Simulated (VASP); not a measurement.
Here is a VASP 6.6.1 calculation.

INCAR

```
  PREC = Accurate
  ENCUT = 520
  EDIFF = 1E-8
  ISMEAR = 0
  SIGMA = 0.005
  LREAL = Auto
  LASPH = T
  NELM = 100
  ALGO = Fast
  ISIF = 2
  LWAVE = F
  LCHARG = F
  GGA = PE
  LEFG = T
  NELECT = 125.0
  NBANDS = 78
```

File KPOINTS:

```
Automatic mesh
0
Gamma
  5 5 2
```

The input POSCAR:

```
GaPO4
1.0
    4.8990000000      0.0000000000      0.0000000000
   -2.4495000000      4.2426584531      0.0000000000
    0.0000000000      0.0000000000     11.0340000000
Ga P O
3 3 12
Direct
    0.4565000000      0.0000000000      0.3333333333
    0.0000000000      0.4565000000      0.6666666667
    0.5435000000      0.5435000000      0.0000000000
    0.4558000000      0.0000000000      0.8333333333
    0.0000000000      0.4558000000      0.1666666667
    0.5442000000      0.5442000000      0.5000000000
    0.4069000000      0.3169000000      0.3928000000
    0.6831000000      0.0900000000      0.7261333333
    0.9100000000      0.5931000000      0.0594666667
    0.3169000000      0.4069000000      0.6072000000
    0.0900000000      0.6831000000      0.2738666667
    0.5931000000      0.9100000000      0.9405333333
    0.4087000000      0.2714000000      0.8723000000
    0.7286000000      0.1373000000      0.2056333333
    0.8627000000      0.5913000000      0.5389666667
    0.2714000000      0.4087000000      0.1277000000
    0.1373000000      0.7286000000      0.7943666667
    0.5913000000      0.8627000000      0.4610333333
```

Potentials or basis: VASP PAW PBE potentials, release 64 (Ga_d, P, O).

Command:

```console
$ cat potpaw_PBE.64/Ga_d/POTCAR potpaw_PBE.64/P/POTCAR potpaw_PBE.64/O/POTCAR > POTCAR
$ mpirun -np 1 vasp_std > vasp.out
```

Predict the largest force.

0.802 eV/Å.

Estimate the band gap on the k mesh.

none (metal or under the smearing width).

Electric field gradients, principal values (V/Å²):
```csv
atom,Vxx,Vyy,Vzz
1 Ga,-6.941,-19.291,26.232
2 Ga,-6.941,-19.291,26.232
3 Ga,-6.942,-19.292,26.234
4 P,3.432,3.683,-7.115
5 P,3.432,3.683,-7.115
6 P,3.432,3.683,-7.116
7 O,-40.461,-57.370,97.831
8 O,-40.461,-57.370,97.831
9 O,-40.463,-57.369,97.832
10 O,-40.461,-57.370,97.831
11 O,-40.461,-57.370,97.831
12 O,-40.463,-57.369,97.832
13 O,-35.515,-62.981,98.496
14 O,-35.515,-62.980,98.495
15 O,-35.516,-62.980,98.496
16 O,-35.515,-62.981,98.496
17 O,-35.515,-62.980,98.495
18 O,-35.516,-62.980,98.496
```

Caveat: the cell carries a net charge on a neutralising background, which shifts energy and pressure; the cell is charged against a uniform background, so pressure and absolute levels hang on convention; an odd number of electrons without spin polarisation forces a metal; a magnetic or distorted state may lie lower.

Time and hardware: the VASP run behind this (18 atoms in its input) took 9.6 min of wall time on one MPI rank of Intel Xeon Platinum 8259CL (Skylake/Cascade Lake). The host was shared, so the time is rough.
